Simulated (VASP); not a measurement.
# KRb2RhF6 (Fm-3m) in VASP: notebook

KRb2RhF6 is run at these levels: r2SCAN; tasks: single point.

All numbers are computed with VASP 6.6.1; they aren't measurements. Logs are shortened: lines on timing, memory, paths and dates and some standing lists are left out, and cuts for length are marked.

## Step 1: The cell of the first run

Symmetry: Fm-3m, No. 225, cubic system. The conventional cell has a = 9.022 Å, b = 9.022 Å, c = 9.022 Å, α = 90.00°, β = 90.00°, γ = 90.00°. K (site symmetry m-3m) has 6 F at 2.52 Å within 3.3 Å. Rb (site symmetry -43m) has 12 F at 3.20 Å and 4 K at 3.91 Å and 4 Rh at 3.91 Å within 4.2 Å. Within 2.6 Å of Rh (site symmetry m-3m) lie 6 F at 1.99 Å. F (site symmetry 4mm) has 1 Rh at 1.99 Å and 1 K at 2.52 Å within 2.6 Å.

## Step 2: Single point, r2SCAN

File POSCAR:

```
KRb2RhF6
1.0
    0.0000000000      4.5107812000      4.5107812000
    4.5107812000      0.0000000000      4.5107812000
    4.5107812000      4.5107812000      0.0000000000
K Rb Rh F
1 2 1 6
Direct
    0.5000000000      0.5000000000      0.5000000000
    0.2500000000      0.2500000000      0.2500000000
    0.7500000000      0.7500000000      0.7500000000
    0.0000000000      0.0000000000      0.0000000000
    0.7795138074      0.2204861926      0.2204861926
    0.2204861926      0.7795138074      0.2204861926
    0.2204861926      0.7795138074      0.7795138074
    0.7795138074      0.2204861926      0.7795138074
    0.2204861926      0.2204861926      0.7795138074
    0.7795138074      0.7795138074      0.2204861926
```

File INCAR.step1:

```
  ALGO = Normal
  EDIFF = 1E-5
  ENCUT = 660
  GGA = PE
  GGA_COMPAT = False
  ISMEAR = -1
  LASPH = True
  LCHARG = False
  LREAL = False
  LWAVE = True
  NBANDS = 53
  NELM = 120
  PREC = Accurate
  SIGMA = 0.02
```

File INCAR.step2:

```
  ALGO = Normal
  EDIFF = 1E-6
  ENCUT = 660
  GGA_COMPAT = False
  ISIF = 2
  ISMEAR = -1
  ISTART = 1
  LASPH = True
  LCHARG = False
  LMIXTAU = True
  LREAL = False
  LWAVE = False
  METAGGA = R2SCAN
  NBANDS = 53
  NELM = 120
  PREC = Accurate
  SIGMA = 0.02
```

File KPOINTS:

```
k-points
0
Gamma
  6 6 6
```

Potentials or basis: VASP PAW PBE potentials, release 64 (K_sv, Rb_sv, Rh_pv, F).

Launch:

```
cat potpaw_PBE.64/K_sv/POTCAR potpaw_PBE.64/Rb_sv/POTCAR potpaw_PBE.64/Rh_pv/POTCAR potpaw_PBE.64/F/POTCAR > POTCAR
cp INCAR.step1 INCAR
mpirun -np 1 vasp_std > vasp.out
cp INCAR.step2 INCAR
mpirun -np 1 vasp_std > vasp.out
```

OUTCAR:

```text
EDIFF = 1E-6
   ENCUT = 660
   ISIF = 2
   ISMEAR = -1
   ISTART = 1
   LASPH = True
   LREAL = False
   METAGGA = R2SCAN
   NELM = 120
   PREC = Accurate

 ion  position               nearest neighbor table
   1  0.500  0.500  0.500-   5 2.52   6 2.52   7 2.52   8 2.52   9 2.52  10 2.52   2 3.91   2 3.91
                             2 3.91   3 3.91   2 3.91   3 3.91   3 3.91   3 3.91
   2  0.250  0.250  0.250-   5 3.20   8 3.20  10 3.20   6 3.20   7 3.20  10 3.20   7 3.20   8 3.20
                             9 3.20   5 3.20   6 3.20   9 3.20   1 3.91   4 3.91   4 3.91   4 3.91
   3  0.750  0.750  0.750-   7 3.20   8 3.20  10 3.20   5 3.20   6 3.20  10 3.20   5 3.20   8 3.20
                             9 3.20   6 3.20   7 3.20   9 3.20   4 3.91   1 3.91   1 3.91   4 3.91
   4  0.000  0.000  0.000-   5 1.99   6 1.99   7 1.99   8 1.99   9 1.99  10 1.99   3 3.91   3 3.91
                             2 3.91   3 3.91   3 3.91   2 3.91   2 3.91   2 3.91
   5  0.780  0.220  0.220-   4 1.99   1 2.52   3 3.20   2 3.20   3 3.20   2 3.20
   6  0.220  0.780  0.220-   4 1.99   1 2.52   3 3.20   2 3.20   3 3.20   2 3.20
   7  0.220  0.780  0.780-   4 1.99   1 2.52   3 3.20   3 3.20   2 3.20   2 3.20
   8  0.780  0.220  0.780-   4 1.99   1 2.52   3 3.20   3 3.20   2 3.20   2 3.20
   9  0.220  0.220  0.780-   4 1.99   1 2.52   3 3.20   2 3.20   3 3.20   2 3.20
  10  0.780  0.780  0.220-   4 1.99   1 2.52   3 3.20   3 3.20   2 3.20   2 3.20

  LATTYP: Found a face centered cubic cell.
 ALAT       =     9.0215624000

  Lattice vectors:

 A1 = (   0.0000000000,   4.5107812000,   4.5107812000)
 A2 = (   4.5107812000,   0.0000000000,   4.5107812000)
 A3 = (   4.5107812000,   4.5107812000,   0.0000000000)

Analysis of symmetry for initial positions (statically):
=====================================================================
 Subroutine PRICEL returns:
 Original cell was already a primitive cell.

 Routine SETGRP: Setting up the symmetry group for a
 face centered cubic supercell.

 Subroutine GETGRP returns: Found 48 space group operations
 (whereof 48 operations were pure point group operations)
 out of a pool of 48 trial point group operations.

The static configuration has the point symmetry O_h .

Analysis of symmetry for dynamics (positions and initial velocities):
=====================================================================
 Subroutine PRICEL returns:
 Original cell was already a primitive cell.

 Routine SETGRP: Setting up the symmetry group for a
 face centered cubic supercell.

 Subroutine GETGRP returns: Found 48 space group operations
 (whereof 48 operations were pure point group operations)
 out of a pool of 48 trial point group operations.

The dynamic configuration has the point symmetry O_h .

 Subroutine INISYM returns: Found 48 space group operations
 (whereof 48 operations are pure point group operations),
 and found     1 'primitive' translations

----------------------------------------------------------------------------------------

                                     Primitive cell

  volume of cell :     183.5631

  direct lattice vectors                    reciprocal lattice vectors
     0.000000000  4.510781200  4.510781200    -0.110845545  0.110845545  0.110845545
     4.510781200  0.000000000  4.510781200     0.110845545 -0.110845545  0.110845545
     4.510781200  4.510781200  0.000000000     0.110845545  0.110845545 -0.110845545

  length of vectors
     6.379207950  6.379207950  6.379207950     0.191990116  0.191990116  0.191990116

  position of ions in fractional coordinates (direct lattice)
     0.500000000  0.500000000  0.500000000
     0.250000000  0.250000000  0.250000000
     0.750000000  0.750000000  0.750000000
     0.000000000  0.000000000  0.000000000
     0.779513807  0.220486193  0.220486193
     0.220486193  0.779513807  0.220486193
     0.220486193  0.779513807  0.779513807
     0.779513807  0.220486193  0.779513807
     0.220486193  0.220486193  0.779513807
     0.779513807  0.779513807  0.220486193

  ion indices of the primitive-cell ions
   primitive index   ion index
                 1           1
                 2           2
                 3           3
                 4           4
                 5           5
                 6           6
                 7           7
                 8           8
                 9           9
                10          10

----------------------------------------------------------------------------------------

 KPOINTS: k-points

Automatic generation of k-mesh.
 Grid dimensions read from file:
 generate k-points for:    6    6    6

 Generating k-lattice:

  Cartesian coordinates                     Fractional coordinates (reciprocal lattice)
    -0.018474257  0.018474257  0.018474257     0.166666667  0.000000000  0.000000000
     0.018474257 -0.018474257  0.018474257     0.000000000  0.166666667  0.000000000
     0.018474257  0.018474257 -0.018474257     0.000000000  0.000000000  0.166666667

  Length of vectors
     0.031998353  0.031998353  0.031998353

  Shift w.r.t. Gamma in fractional coordinates (k-lattice)
     0.000000000  0.000000000  0.000000000

 Subroutine IBZKPT returns following result:
 ===========================================

 Found     16 irreducible k-points:

 Following reciprocal coordinates:
            Coordinates               Weight
  0.000000  0.000000  0.000000      1.000000
  0.166667  0.000000  0.000000      8.000000
  0.333333  0.000000  0.000000      8.000000
  0.500000  0.000000  0.000000      4.000000
  0.166667  0.166667  0.000000      6.000000
  0.333333  0.166667  0.000000     24.000000
[... 8 lines left out ...]
 -0.333333  0.333333  0.166667     24.000000
 -0.333333  0.500000  0.166667     12.000000
   k-points           NKPTS =     16   k-points in BZ     NKDIM =     16   number of bands    NBANDS=     53
   number of dos      NEDOS =    301   number of ions     NIONS =     10
   total plane-waves  NPLWV = 157464
   dimension x,y,z NGX =    54 NGY =   54 NGZ =   54
   dimension x,y,z NGXF=   108 NGYF=  108 NGZF=  108
   ions per type =               1   2   1   6
   NGX,Y,Z   is equivalent  to a cutoff of  14.07, 14.07, 14.07 a.u.
   NGXF,Y,Z  is equivalent  to a cutoff of  28.15, 28.15, 28.15 a.u.
 SYSTEM =  unknown system
   PREC   = accura    normal or accurate (medium, high low for compatibility)
   ISTART =      1    job   : 0-new  1-cont  2-samecut
   ICHARG =      0    charge: 1-file 2-atom 10-const
   ISPIN  =      1    spin polarized calculation?
   LNONCOLLINEAR =      F non collinear calculations
   LSORBIT =      F    spin-orbit coupling
   LASPH  =      T    aspherical Exc in radial PAW
   ENCUT  =  660.0 eV  48.51 Ry    6.96 a.u.  13.36 13.36 13.36*2*pi/ulx,y,z
   NELM   =    120;   NELMIN=  2; NELMDL=  0     # of ELM steps
   EDIFF  = 0.1E-05   stopping-criterion for ELM
   LREAL  =      F    real-space projection
   EDIFFG = 0.1E-04   stopping-criterion for IOM
   NSW    =      0    number of steps for IOM
   IBRION =     -1    ionic relax: 0-MD 1-quasi-New 2-CG
   NFREE  =      0    steps in history (QN), initial steepest desc. (CG)
   ISIF   =      2    stress and relaxation
   ISYM   =      2    0-nonsym 1-usesym 2-fastsym
   POTIM  = 0.5000    time-step for ionic-motion
   TEBEG  =    0.0;   TEEND  =   0.0 temperature during run
   PSTRESS=    0.0 pullay stress
   NELECT =      84.0000    total number of electrons
   NUPDOWN=      -1.0000    fix difference up-down
   EMIN   =  10.00;   EMAX   =-10.00  energy-range for DOS
   EFERMI =   0.00;   METHOD = LEGACY
   ISMEAR =    -1;   SIGMA  =   0.02  broadening in eV -4-tet -1-fermi 0-gaus
   EFERMI_NEDOS =   21; number of points for ismear=-14 and -15
   IALGO  =     38    algorithm
   IMIX   =      4    mixing-type and parameters
     AMIX     =   0.40;   BMIX     =  1.00
     AMIX_MAG =   1.60;   BMIX_MAG =  1.00
  volume/ion in A,a.u.               =      18.36       123.87
  Fermi-wavevector in a.u.,A,eV,Ry     =   1.261555  2.383993 21.653956  1.591521
  Thomas-Fermi vector in A             =   2.395008
   LORBIT       =      0    0 simple, 1 ext, 2 COOP (PROOUT), +10 PAW based schemes
   METAGGA = R2SCAN    functional components
   LHFCALC =     F    Hartree Fock is set to
   AEXX    =    0.0000 exact exchange contribution
   IVDW    =     0    specifies the selected vdW correction
   LEPSILON=     F    determine dielectric tensor
   LRPA    =     F    only Hartree local field effects (RPA)
 non-spin polarized calculation
  energy-cutoff  :      660.00
  volume of cell :      183.56
 maximum number of plane-waves:      7120
 NGX is ok and might be reduce to    54
   NGX = 27   NGY = 27   NGZ = 27

 number of electron      83.9999994 magnetization

 Free energy of the ion-electron system (eV)
  ---------------------------------------------------
  ext. energy  EPLUGINS =         0.00000000
  ---------------------------------------------------
  free energy    TOTEN  =      -102.80567418 eV

  energy without entropy =     -102.80567418  energy(sigma->0) =     -102.80567418

 E-fermi :   0.5119     XC(G=0):  -9.1745

 val. band max:       -0.0319397214   @ k =   0.5000   0.5000   0.0000
 cond. band min:       2.6974663032   @ k =   0.5000   0.5000   0.0000
 fundamental gap:      2.7294060246
 Fermi energy:         0.5118501238

 k-point     1 :       0.0000    0.0000    0.0000
  band No.  band energies     occupation
      1     -47.5221      2.00000
      2     -47.5221      2.00000
      3     -47.5221      2.00000
      4     -29.3703      2.00000
      5     -26.4991      2.00000
      6     -26.4674      2.00000
[... 45 lines left out ...]
     52       8.4888      0.00000
     53       8.4888      0.00000

 k-point     2 :       0.1667    0.0000    0.0000
  band No.  band energies     occupation
      1     -47.5221      2.00000
      2     -47.5221      2.00000
      3     -47.5221      2.00000
      4     -29.3700      2.00000
      5     -26.4962      2.00000
      6     -26.4688      2.00000
[... 45 lines left out ...]
     52       8.4638      0.00000
     53       8.4638      0.00000

 k-point     3 :       0.3333    0.0000    0.0000
  band No.  band energies     occupation
      1     -47.5221      2.00000
      2     -47.5221      2.00000
      3     -47.5221      2.00000
      4     -29.3696      2.00000
      5     -26.4889      2.00000
      6     -26.4730      2.00000
[... 45 lines left out ...]
     52       8.3617      0.00000
     53       8.3617      0.00000
[... 617 lines left out ...]
 k-point    15 :      -0.3333    0.3333    0.1667
  band No.  band energies     occupation
      1     -47.5221      2.00000
      2     -47.5221      2.00000
      3     -47.5221      2.00000
      4     -29.3693      2.00000
      5     -26.4795      2.00000
      6     -26.4793      2.00000
[... 45 lines left out ...]
     52       8.7926      0.00000
     53       8.8265      0.00000

 k-point    16 :      -0.3333    0.5000    0.1667
  band No.  band energies     occupation
      1     -47.5221      2.00000
      2     -47.5221      2.00000
      3     -47.5221      2.00000
      4     -29.3693      2.00000
      5     -26.4818      2.00000
      6     -26.4765      2.00000
[... 45 lines left out ...]
     52       8.7405      0.00000
     53       9.0606      0.00000

------------------------ aborting loop because EDIFF is reached ----------------------------------------

  FORCE on cell =-STRESS in cart. coord.  units (eV):
  Direction    XX          YY          ZZ          XY          YZ          ZX
  --------------------------------------------------------------------------------------
  -------------------------------------------------------------------------------------
  Total       -1.7092724     -1.7092724     -1.7092724      0.0000000      0.0000000     -0.0000000
  in kB      -14.9188920    -14.9188920    -14.9188920      0.0000000      0.0000000     -0.0000000
  external PRESSURE =     -14.9188920 kB  Pullay stress =       0.0000000 kB

 VOLUME and BASIS-vectors are now :
 -----------------------------------------------------------------------------
  energy-cutoff  :      660.00
  volume of cell :      183.56
      direct lattice vectors                 reciprocal lattice vectors
     0.000000000  4.510781200  4.510781200    -0.110845545  0.110845545  0.110845545
     4.510781200  0.000000000  4.510781200     0.110845545 -0.110845545  0.110845545
     4.510781200  4.510781200  0.000000000     0.110845545  0.110845545 -0.110845545

 POSITION                                       TOTAL-FORCE (eV/Angst)
 -----------------------------------------------------------------------------------
      4.51078      4.51078      4.51078        -0.000000     -0.000000     -0.000000
      2.25539      2.25539      2.25539        -0.000000     -0.000000     -0.000000
      6.76617      6.76617      6.76617        -0.000000     -0.000000     -0.000000
      0.00000      0.00000      0.00000        -0.000000     -0.000000     -0.000000
      1.98913      4.51078      4.51078         0.069041     -0.000000     -0.000000
      4.51078      1.98913      4.51078        -0.000000      0.069041     -0.000000
      7.03243      4.51078      4.51078        -0.069041     -0.000000     -0.000000
      4.51078      7.03243      4.51078        -0.000000     -0.069041     -0.000000
      4.51078      4.51078      1.98913        -0.000000     -0.000000      0.069041
      4.51078      4.51078      7.03243        -0.000000     -0.000000     -0.069041
 -----------------------------------------------------------------------------------
    total drift:                               -0.000000     -0.000000     -0.000000

  FREE ENERGIE OF THE ION-ELECTRON SYSTEM (eV)
  ---------------------------------------------------
  free  energy   TOTEN  =      -102.8056741795 eV

  energy  without entropy=     -102.8056741795  energy(sigma->0) =     -102.80567418
```

Run time: 25 min. Hardware: 1 thread of Oxide Virtual Turin-like, shared host; peak memory 0.54 GiB.

What came out:

| Property | Result |
| --- | --- |
| Free energy | -102.8057 eV |
| Pressure | -1.5 GPa |
| Largest force | 0.069 eV/Å |
| Band gap on the k mesh | 2.73 eV |

Forces on the atoms (eV/Å):
```
K    0.000  0.000  0.000
Rb   0.000  0.000  0.000
Rb   0.000  0.000  0.000
Rh   0.000  0.000  0.000
F    0.069  0.000  0.000
F    0.000  0.069  0.000
F   -0.069  0.000  0.000
F    0.000 -0.069  0.000
F    0.000  0.000  0.069
F    0.000  0.000 -0.069
```

Levels at points of the mesh, in eV from the valence-band top:
```csv
k point,band 39,band 40,band 41,band 42,band 43,band 44,band 45,band 46
"(0.00, 0.00, 0.00)",-3.01,-0.11,-0.11,-0.11,2.87,2.87,4.40,7.00
"(0.50, 0.00, 0.00)",-3.09,-0.07,-0.05,-0.05,2.98,2.98,6.41,6.42
"(0.50, 0.50, 0.00)",-3.02,-0.15,0.00,0.00,2.73,2.89,6.41,7.28
```

Caveat: the PAW data sets were made with another functional, which shifts forces and pressure a little.

## Step 3: Single point, r2SCAN

This run uses another cell than the first one, of 18.71 Å³/atom.

File POSCAR:

```
KRb2RhF6
1.0
    0.0000000000      4.5395130700      4.5395130700
    4.5395130700      0.0000000000      4.5395130700
    4.5395130700      4.5395130700      0.0000000000
K Rb Rh F
1 2 1 6
Direct
    0.5000000000      0.5000000000      0.5000000000
    0.2500000000      0.2500000000      0.2500000000
    0.7500000000      0.7500000000      0.7500000000
    0.0000000000      0.0000000000      0.0000000000
    0.7804731542      0.2195268458      0.2195268458
    0.2195268458      0.7804731542      0.2195268458
    0.2195268458      0.7804731542      0.7804731542
    0.7804731542      0.2195268458      0.7804731542
    0.2195268458      0.2195268458      0.7804731542
    0.7804731542      0.7804731542      0.2195268458
```

File INCAR.step1:

```
SYSTEM = KRb2RhF6
  PREC = Accurate
  ENCUT = 660
  ISMEAR = -1
  SIGMA = 0.02
  LREAL = .FALSE.
  LASPH = .TRUE.
  NELM = 120
  NBANDS = 53
  GGA = PE
  ALGO = Normal
  EDIFF = 1E-5
  LWAVE = .TRUE.
  LCHARG = .FALSE.
  GGA_COMPAT = .FALSE.
```

File INCAR.step2:

```
SYSTEM = KRb2RhF6
  PREC = Accurate
  ENCUT = 660
  EDIFF = 1E-6
  ISMEAR = -1
  SIGMA = 0.02
  LREAL = .FALSE.
  LASPH = .TRUE.
  NELM = 120
  ALGO = Normal
  ISIF = 2
  LWAVE = .FALSE.
  LCHARG = .TRUE.
  METAGGA = R2SCAN
  LMIXTAU = .TRUE.
  LELF = .TRUE.
  LVHAR = .TRUE.
  NBANDS = 53
  ISTART = 1
  GGA_COMPAT = .FALSE.
```

File KPOINTS:

```
Automatic mesh
0
G
  6 6 6
  0 0 0
```

Potentials or basis: VASP PAW PBE potentials, release 64 (K_sv, Rb_sv, Rh_pv, F).

Launch:

```
cat potpaw_PBE.64/K_sv/POTCAR potpaw_PBE.64/Rb_sv/POTCAR potpaw_PBE.64/Rh_pv/POTCAR potpaw_PBE.64/F/POTCAR > POTCAR
cp INCAR.step1 INCAR
mpirun -np 1 vasp_std > vasp.out
cp INCAR.step2 INCAR
mpirun -np 1 vasp_std > vasp.out
```

Wall time 24 min (1 thread of Oxide Virtual Turin-like, shared host); peak memory 0.54 GiB.

The run converged. Its results:

```
Free energy            : -102.7697 eV
Pressure               : -2.1 GPa
Largest force          : 0.069 eV/Å
Band gap on the k mesh : 2.70 eV
```

Forces on the atoms (eV/Å):
```
K    0.000  0.000  0.000
Rb   0.000  0.000  0.000
Rb   0.000  0.000  0.000
Rh   0.000  0.000  0.000
F    0.069  0.000  0.000
F    0.000  0.069  0.000
F   -0.069  0.000  0.000
F    0.000 -0.069  0.000
F    0.000  0.000  0.069
F    0.000  0.000 -0.069
```

Levels at points of the mesh, in eV from the valence-band top:
```tsv
k point	band 40	band 41	band 42	band 43	band 44	band 45
(0.00, 0.00, 0.00)	-0.10	-0.10	-0.10	2.84	2.84	4.33
(0.50, 0.00, 0.00)	-0.07	-0.04	-0.04	2.95	2.95	6.30
(0.50, 0.50, 0.00)	-0.14	0.00	0.00	2.70	2.86	6.33
```

Caveat: the PAW data sets were made with another functional, which shifts forces and pressure a little.
